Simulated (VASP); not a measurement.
Here is a VASP 6.6.1 calculation.

The input INCAR:

```
SYSTEM = RbIO3
PREC = Accurate
ENCUT = 520
EDIFF = 1E-7
ISMEAR = 0
SIGMA = 0.05
LREAL = .False.
LASPH = .True.
NELM = 100
ALGO = Fast
ISIF = 2
LWAVE = .False.
LCHARG = .False.
GGA = CA
NBANDS = 25
```

The input KPOINTS:

```
Automatic mesh
0
Gamma
  6 6 6
  0 0 0
```

File POSCAR:

```
RbIO3
1.0
    3.1877289266      1.8404361539      2.6221107206
   -3.1877289266      1.8404361539      2.6221107206
    0.0000000000     -3.6808723078      2.6221107206
Rb I O
1 1 3
Direct
    0.5156429500      0.5156429500      0.5156429500
    0.0010502000      0.0010502000      0.0010502000
    0.0365325900      0.6019416700      0.0365325900
    0.0365325900      0.0365325900      0.6019416700
    0.6019416700      0.0365325900      0.0365325900
```

Potentials or basis: VASP PAW LDA potentials, release 64 (Rb_sv, I, O).

The run is started by

```bash
$ cat potpaw_LDA.64/Rb_sv/POTCAR potpaw_LDA.64/I/POTCAR potpaw_LDA.64/O/POTCAR > POTCAR
$ mpirun -np 1 vasp_std > vasp.out
```

Question: Estimate the band gap on the k mesh.

Answer: 2.73 eV, direct.

Question: Estimate the pressure.

Answer: -2.5 GPa.

Question: What does it give for the largest force?

Answer: 0.365 eV/Å.

Forces in eV/Å, atoms in the order of the input:
```
Rb   0.000  0.000 -0.056
I    0.000  0.000  0.365
O    0.149 -0.086 -0.103
O    0.000  0.172 -0.103
O   -0.149 -0.086 -0.103
```

Caveat: spin-orbit coupling is left out, which moves the levels of the heavy elements. A k mesh can miss the band edges.

The LDA single point behind this (5 atoms in its input) took 1.8 min on one MPI rank of Intel Xeon Platinum 8488C (Sapphire Rapids). The host was shared, so the time is rough.
